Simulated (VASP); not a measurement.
# LaAl2BRu2 (P4/mmm) in VASP: single point with r2SCAN

Aim: the single point of LaAl2BRu2 with r2SCAN.

Everything below comes from runs of VASP 6.6.1. Logs are shortened: lines on timing, memory, paths and dates and some standing lists are left out, and cuts for length are marked.

**1. The crystal as given**

It takes space group P4/mmm (No. 123, tetragonal). The conventional cell has a = 4.210 Å, b = 4.210 Å, c = 5.660 Å, α = 90.00°, β = 90.00°, γ = 90.00°. Around La (site symmetry 4/mmm) lie 2 B at 2.83 Å. B (site symmetry 4/mmm) has 4 Ru at 2.10 Å as nearest neighbours. Al (site symmetry 4mm) has 4 Ru at 2.55 Å and 2 Al at 2.79 to 2.87 Å as nearest neighbours. Ru (site symmetry mmm) has 2 B at 2.10 Å as nearest neighbours.

**2. Single point, r2SCAN**

The input, POSCAR:

```
LaAl2BRu2
1.0
    4.2098083000      0.0000000000      0.0000000000
    0.0000000000      4.2098083000      0.0000000000
    0.0000000000      0.0000000000      5.6603699600
La B Al Ru
1 1 2 2
Direct
    0.0000000000      0.0000000000      0.5000000000
    0.0000000000      0.0000000000      0.0000000000
    0.5000000000      0.5000000000      0.2537000000
    0.5000000000      0.5000000000      0.7463000000
    0.0000000000      0.5000000000      0.0000000000
    0.5000000000      0.0000000000      0.0000000000
```

The input, INCAR.step1:

```
  ALGO = Normal
  EDIFF = 1E-4
  ENCUT = 520
  GGA = PE
  ISMEAR = -1
  LASPH = True
  LCHARG = False
  LREAL = False
  LWAVE = True
  NBANDS = 33
  NELM = 100
  PREC = Accurate
  SIGMA = 0.1
```

The input, INCAR.step2:

```
  ALGO = Normal
  EDIFF = 1E-6
  ENCUT = 520
  ISIF = 2
  ISMEAR = -1
  ISTART = 1
  LASPH = True
  LCHARG = True
  LELF = True
  LMIXTAU = True
  LREAL = False
  LVHAR = True
  LWAVE = False
  METAGGA = R2SCAN
  NBANDS = 33
  NELM = 100
  PREC = Accurate
  SIGMA = 0.1
```

The input, KPOINTS:

```
k-points
0
Gamma
  8 8 6
```

Potentials or basis: VASP PAW PBE potentials, release 64 (La, B, Al, Ru_pv).

Started as:

```bash
cat potpaw_PBE.64/La/POTCAR potpaw_PBE.64/B/POTCAR potpaw_PBE.64/Al/POTCAR potpaw_PBE.64/Ru_pv/POTCAR > POTCAR
cp INCAR.step1 INCAR
mpirun -np 1 vasp_std > vasp.out
cp INCAR.step2 INCAR
mpirun -np 1 vasp_std > vasp.out
```

OUTCAR:

```text
EDIFF = 1E-6
   ENCUT = 520
   ISIF = 2
   ISMEAR = -1
   ISTART = 1
   LASPH = True
   LREAL = False
   METAGGA = R2SCAN
   NELM = 100
   PREC = Accurate

 ion  position               nearest neighbor table
   1  0.000  0.000  0.500-   2 2.83   2 2.83   4 3.29   3 3.29   3 3.29   4 3.29   3 3.29   4 3.29
                             3 3.29   4 3.29
   2  0.000  0.000  0.000-   5 2.10   6 2.10   5 2.10   6 2.10   1 2.83   1 2.83
   3  0.500  0.500  0.254-   5 2.55   6 2.55   6 2.55   5 2.55   4 2.79   4 2.87   1 3.29   1 3.29
                             1 3.29   1 3.29
   4  0.500  0.500  0.746-   5 2.55   6 2.55   6 2.55   5 2.55   3 2.79   3 2.87   1 3.29   1 3.29
                             1 3.29   1 3.29
   5  0.000  0.500  0.000-   2 2.10   2 2.10   4 2.55   3 2.55   3 2.55   4 2.55   6 2.98   6 2.98
                             6 2.98   6 2.98
   6  0.500  0.000  0.000-   2 2.10   2 2.10   4 2.55   3 2.55   4 2.55   3 2.55   5 2.98   5 2.98
                             5 2.98   5 2.98

  LATTYP: Found a simple tetragonal cell.
 ALAT       =     4.2098083000
 C/A-ratio  =     1.3445671529

  Lattice vectors:

 A1 = (   4.2098083000,   0.0000000000,   0.0000000000)
 A2 = (   0.0000000000,   4.2098083000,   0.0000000000)
 A3 = (   0.0000000000,   0.0000000000,   5.6603699600)

Analysis of symmetry for initial positions (statically):
=====================================================================
 Subroutine PRICEL returns:
 Original cell was already a primitive cell.

 Routine SETGRP: Setting up the symmetry group for a
 simple tetragonal supercell.

 Subroutine GETGRP returns: Found 16 space group operations
 (whereof 16 operations were pure point group operations)
 out of a pool of 16 trial point group operations.

The static configuration has the point symmetry D_4h.

Analysis of symmetry for dynamics (positions and initial velocities):
=====================================================================
 Subroutine PRICEL returns:
 Original cell was already a primitive cell.

 Routine SETGRP: Setting up the symmetry group for a
 simple tetragonal supercell.

 Subroutine GETGRP returns: Found 16 space group operations
 (whereof 16 operations were pure point group operations)
 out of a pool of 16 trial point group operations.

The dynamic configuration has the point symmetry D_4h.

 Subroutine INISYM returns: Found 16 space group operations
 (whereof 16 operations are pure point group operations),
 and found     1 'primitive' translations

----------------------------------------------------------------------------------------

                                     Primitive cell

  volume of cell :     100.3158

  direct lattice vectors                    reciprocal lattice vectors
     4.209808300  0.000000000  0.000000000     0.237540507  0.000000000  0.000000000
     0.000000000  4.209808300  0.000000000     0.000000000  0.237540507  0.000000000
     0.000000000  0.000000000  5.660369960     0.000000000  0.000000000  0.176666898

  length of vectors
     4.209808300  4.209808300  5.660369960     0.237540507  0.237540507  0.176666898

  position of ions in fractional coordinates (direct lattice)
     0.000000000  0.000000000  0.500000000
     0.000000000  0.000000000  0.000000000
     0.500000000  0.500000000  0.253700000
     0.500000000  0.500000000  0.746300000
     0.000000000  0.500000000  0.000000000
     0.500000000  0.000000000  0.000000000

  ion indices of the primitive-cell ions
   primitive index   ion index
                 1           1
                 2           2
                 3           3
                 4           4
                 5           5
                 6           6

----------------------------------------------------------------------------------------

 KPOINTS: k-points

Automatic generation of k-mesh.
 Grid dimensions read from file:
 generate k-points for:    8    8    6

 Generating k-lattice:

  Cartesian coordinates                     Fractional coordinates (reciprocal lattice)
     0.029692563  0.000000000  0.000000000     0.125000000  0.000000000  0.000000000
     0.000000000  0.029692563  0.000000000     0.000000000  0.125000000  0.000000000
     0.000000000  0.000000000  0.029444483     0.000000000  0.000000000  0.166666667

  Length of vectors
     0.029692563  0.029692563  0.029444483

  Shift w.r.t. Gamma in fractional coordinates (k-lattice)
     0.000000000  0.000000000  0.000000000

 Subroutine IBZKPT returns following result:
 ===========================================

 Found     60 irreducible k-points:

 Following reciprocal coordinates:
            Coordinates               Weight
  0.000000  0.000000  0.000000      1.000000
  0.125000  0.000000  0.000000      4.000000
  0.250000  0.000000  0.000000      4.000000
  0.375000  0.000000  0.000000      4.000000
  0.500000  0.000000  0.000000      2.000000
  0.125000  0.125000  0.000000      4.000000
[... 16 lines left out ...]
  0.375000  0.125000  0.166667     16.000000
  0.500000  0.125000  0.166667      8.000000
 [... further k-points ...]
   k-points           NKPTS =     60   k-points in BZ     NKDIM =     60   number of bands    NBANDS=     33
   number of dos      NEDOS =    301   number of ions     NIONS =      6
   total plane-waves  NPLWV =  43008
   dimension x,y,z NGX =    32 NGY =   32 NGZ =   42
   dimension x,y,z NGXF=    64 NGYF=   64 NGZF=   84
   ions per type =               1   1   2   2
   NGX,Y,Z   is equivalent  to a cutoff of  12.64, 12.64, 12.34 a.u.
   NGXF,Y,Z  is equivalent  to a cutoff of  25.27, 25.27, 24.67 a.u.
 SYSTEM =  unknown system
   PREC   = accura    normal or accurate (medium, high low for compatibility)
   ISTART =      1    job   : 0-new  1-cont  2-samecut
   ICHARG =      0    charge: 1-file 2-atom 10-const
   ISPIN  =      1    spin polarized calculation?
   LNONCOLLINEAR =      F non collinear calculations
   LSORBIT =      F    spin-orbit coupling
   LASPH  =      T    aspherical Exc in radial PAW
   ENCUT  =  520.0 eV  38.22 Ry    6.18 a.u.   7.83  7.83 10.52*2*pi/ulx,y,z
   NELM   =    100;   NELMIN=  2; NELMDL=  0     # of ELM steps
   EDIFF  = 0.1E-05   stopping-criterion for ELM
   LREAL  =      F    real-space projection
   EDIFFG = 0.1E-04   stopping-criterion for IOM
   NSW    =      0    number of steps for IOM
   IBRION =     -1    ionic relax: 0-MD 1-quasi-New 2-CG
   NFREE  =      0    steps in history (QN), initial steepest desc. (CG)
   ISIF   =      2    stress and relaxation
   ISYM   =      2    0-nonsym 1-usesym 2-fastsym
   POTIM  = 0.5000    time-step for ionic-motion
   TEBEG  =    0.0;   TEEND  =   0.0 temperature during run
   PSTRESS=    0.0 pullay stress
   NELECT =      48.0000    total number of electrons
   NUPDOWN=      -1.0000    fix difference up-down
   EMIN   =  10.00;   EMAX   =-10.00  energy-range for DOS
   EFERMI =   0.00;   METHOD = LEGACY
   ISMEAR =    -1;   SIGMA  =   0.10  broadening in eV -4-tet -1-fermi 0-gaus
   EFERMI_NEDOS =   21; number of points for ismear=-14 and -15
   IALGO  =     38    algorithm
   IMIX   =      4    mixing-type and parameters
     AMIX     =   0.40;   BMIX     =  1.00
     AMIX_MAG =   1.60;   BMIX_MAG =  1.00
  volume/ion in A,a.u.               =      16.72       112.83
  Fermi-wavevector in a.u.,A,eV,Ry     =   1.280458  2.419715 22.307750  1.639573
  Thomas-Fermi vector in A             =   2.412885
   LORBIT       =      0    0 simple, 1 ext, 2 COOP (PROOUT), +10 PAW based schemes
   METAGGA = R2SCAN    functional components
   LHFCALC =     F    Hartree Fock is set to
   AEXX    =    0.0000 exact exchange contribution
   IVDW    =     0    specifies the selected vdW correction
   LEPSILON=     F    determine dielectric tensor
   LRPA    =     F    only Hartree local field effects (RPA)
 non-spin polarized calculation
  energy-cutoff  :      520.00
  volume of cell :      100.32
 maximum number of plane-waves:      2724
 NGX is ok and might be reduce to    32
   NGX = 15   NGY = 15   NGZ = 21

 number of electron      47.9999991 magnetization

 Free energy of the ion-electron system (eV)
  ---------------------------------------------------
  ext. energy  EPLUGINS =         0.00000000
  ---------------------------------------------------
  free energy    TOTEN  =      -105.59763403 eV

  energy without entropy =     -105.52725327  energy(sigma->0) =     -105.56244365

 E-fermi :   9.0781     XC(G=0): -12.1372

 val. band max:        9.0614976835   @ k =   0.2500   0.0000   0.1667
 cond. band min:       9.0784063461   @ k =   0.2500   0.0000   0.3333
 fundamental gap:      0.0169086626
 Fermi energy:         9.0781468036

 k-point     1 :       0.0000    0.0000    0.0000
  band No.  band energies     occupation
      1     -34.9405      2.00000
      2     -34.9405      2.00000
      3     -34.6596      2.00000
      4     -34.6596      2.00000
      5     -34.5058      2.00000
      6     -34.4560      2.00000
[... 25 lines left out ...]
     32      12.2417      0.00000
     33      12.2417      0.00000

 k-point     2 :       0.1250    0.0000    0.0000
  band No.  band energies     occupation
      1     -34.9346      2.00000
      2     -34.9345      2.00000
      3     -34.6664      2.00000
      4     -34.6658      2.00000
      5     -34.5038      2.00000
      6     -34.4578      2.00000
[... 25 lines left out ...]
     32      12.1893      0.00000
     33      12.2674      0.00000

 k-point     3 :       0.2500    0.0000    0.0000
  band No.  band energies     occupation
      1     -34.9189      2.00000
      2     -34.9187      2.00000
      3     -34.6843      2.00000
      4     -34.6820      2.00000
      5     -34.4982      2.00000
      6     -34.4630      2.00000
[... 25 lines left out ...]
     32      12.0928      0.00000
     33      12.3184      0.00000

 k-point     4 :       0.3750    0.0000    0.0000
  band No.  band energies     occupation
      1     -34.9003      2.00000
      2     -34.9003      2.00000
      3     -34.7050      2.00000
      4     -34.7007      2.00000
      5     -34.4900      2.00000
      6     -34.4709      2.00000
[... 673 lines left out ...]
     32      12.0591      0.00000
     33      12.2299      0.00000

 k-point    23 :       0.3750    0.1250    0.1667
  band No.  band energies     occupation
      1     -34.9480      2.00000
      2     -34.8498      2.00000
      3     -34.7507      2.00000
      4     -34.6579      2.00000
      5     -34.4892      2.00000
      6     -34.4716      2.00000
[... 25 lines left out ...]
     32      12.0414      0.00000
     33      12.2096      0.00000

 k-point    24 :       0.5000    0.1250    0.1667
  band No.  band energies     occupation
      1     -34.9447      2.00000
      2     -34.8378      2.00000
      3     -34.7623      2.00000
      4     -34.6624      2.00000
      5     -34.4803      2.00000
      6     -34.4803      2.00000
[... 25 lines left out ...]
     32      12.0385      0.00000
     33      12.2027      0.00000

 [... further k-points ...]
[... 5 lines left out ...]
  --------------------------------------------------------------------------------------
  -------------------------------------------------------------------------------------
  Total        0.2949786      0.2949786      0.1439656      0.0000000     -0.0000000     -0.0000000
  in kB        4.7112015      4.7112015      2.2993231      0.0000000     -0.0000000     -0.0000000
  external PRESSURE =       3.9072420 kB  Pullay stress =       0.0000000 kB

 VOLUME and BASIS-vectors are now :
 -----------------------------------------------------------------------------
  energy-cutoff  :      520.00
  volume of cell :      100.32
      direct lattice vectors                 reciprocal lattice vectors
     4.209808300  0.000000000  0.000000000     0.237540507  0.000000000  0.000000000
     0.000000000  4.209808300  0.000000000     0.000000000  0.237540507  0.000000000
     0.000000000  0.000000000  5.660369960     0.000000000  0.000000000  0.176666898

 POSITION                                       TOTAL-FORCE (eV/Angst)
 -----------------------------------------------------------------------------------
      0.00000      0.00000      2.83018        -0.000000      0.000000      0.000000
      0.00000      0.00000      0.00000        -0.000000      0.000000      0.000000
      2.10490      2.10490      1.43604        -0.000000     -0.000000     -0.197173
      2.10490      2.10490      4.22433         0.000000     -0.000000      0.197173
      0.00000      2.10490      0.00000        -0.000000      0.000000      0.000000
      2.10490      0.00000      0.00000        -0.000000      0.000000      0.000000
 -----------------------------------------------------------------------------------
    total drift:                               -0.000000     -0.000000      0.000000

  FREE ENERGIE OF THE ION-ELECTRON SYSTEM (eV)
  ---------------------------------------------------
  free  energy   TOTEN  =      -105.5976340311 eV

  energy  without entropy=     -105.5272532699  energy(sigma->0) =     -105.56244365
```

It took 7.8 min on 1 thread of AMD EPYC 9R45 (Zen 5), shared host; peak memory 0.35 GiB.

Results:

```yaml
Free_energy: -105.5976 eV
Pressure: 0.4 GPa
Largest_force: 0.197 eV/Å
Band_gap_on_the_k_mesh: none (metal or under the smearing width)
```

Forces on the atoms (eV/Å):
```
La   0.000  0.000  0.000
B    0.000  0.000  0.000
Al   0.000  0.000 -0.197
Al   0.000  0.000  0.197
Ru   0.000  0.000  0.000
Ru   0.000  0.000  0.000
```

Caveat: the PAW data sets were made with another functional, which shifts forces and pressure a little.
